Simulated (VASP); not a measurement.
CoSi6Ni2: work function with PBE

The system is CoSi6Ni2, a slab with vacuum.

```
Si Ni Co
1.0
     3.77042    0.00000    0.00000
    -1.88521    3.26528    0.00000
     0.00000    0.00000   22.77080
Si Ni Co
6 2 1
Direct
  0.00000 0.00000 0.32937
  0.66667 0.33333 0.40005
  0.33333 0.66667 0.46779
  0.00000 0.00000 0.53221
  0.66667 0.33333 0.59995
  0.33333 0.66667 0.67063
  0.33333 0.66667 0.36471
  0.00000 0.00000 0.63529
  0.66667 0.33333 0.50000
```

The cell isn't the ideal one: the (0 0 1) slab of CoSi4Ni, cut from the database cell, not relaxed.

* Program: VASP 6.6.1
* Task: work function
* Functional: PBE
* Potentials or basis: VASP PAW PBE potentials, release 64 (Si, Ni, Co)
* Cutoff: 520 eV
* k mesh: 8 × 8 × 1
* Occupations: gaussian, width 0.05 eV
* Spin: collinear spin, ferromagnetic start
* Starting moments: [0.0, 0.0, 0.0, 0.0, 0.0, 0.0, 1.0, 1.0, 2.0] μB
* Dipole correction: yes
* Further INCAR settings: ALGO = Normal; EDIFF = 1e-06

```yaml
Largest_force: 0.765 eV/Å
Band_gap_on_the_k_mesh: none (metal or under the smearing width)
Net_moment: 0.00 μB per cell
Valence_electrons_inside_the_program's_atomic_spheres: Si 1.58, 1.60, 1.59; Ni 9.71; Co 8.95
Work_function_of_the_upper_face: 4.60 eV
Work_function_of_the_lower_face: 4.60 eV
```

Forces in eV/Å, atoms in the order of the input:
```
Si   0.000  0.000  0.765
Si   0.000  0.000 -0.463
Si   0.000  0.000 -0.284
Si   0.000  0.000  0.284
Si   0.000  0.000  0.463
Si   0.000  0.000 -0.765
Ni   0.000  0.000 -0.665
Ni   0.000  0.000  0.665
Co   0.000  0.000  0.000
```

Levels at points of the mesh, in eV from the Fermi level:
Spin up:
| k point | band 24 | band 25 | band 26 | band 27 | band 28 | band 29 | band 30 | band 31 |
| --- | --- | --- | --- | --- | --- | --- | --- | --- |
| (0.00, 0.00, 0.00) | 1.39 | 1.39 | 1.52 | 1.63 | 2.40 | 2.40 | 2.60 | 2.67 |
| (0.50, 0.00, 0.00) | -1.43 | -1.27 | -1.24 | -1.09 | 0.34 | 0.82 | 1.36 | 1.63 |
Spin down:
| k point | band 24 | band 25 | band 26 | band 27 | band 28 | band 29 | band 30 | band 31 |
| --- | --- | --- | --- | --- | --- | --- | --- | --- |
| (0.00, 0.00, 0.00) | 1.39 | 1.39 | 1.52 | 1.63 | 2.40 | 2.40 | 2.60 | 2.67 |
| (0.50, 0.00, 0.00) | -1.43 | -1.27 | -1.24 | -1.09 | 0.34 | 0.82 | 1.36 | 1.63 |

Run time: 4 min on 1 thread of Intel(R) Xeon(R) 6975P-C (Granite Rapids) (shared host), peak memory 0.55 GiB.

Caveat: the starting moments collapsed, and a magnetic state may lie lower.
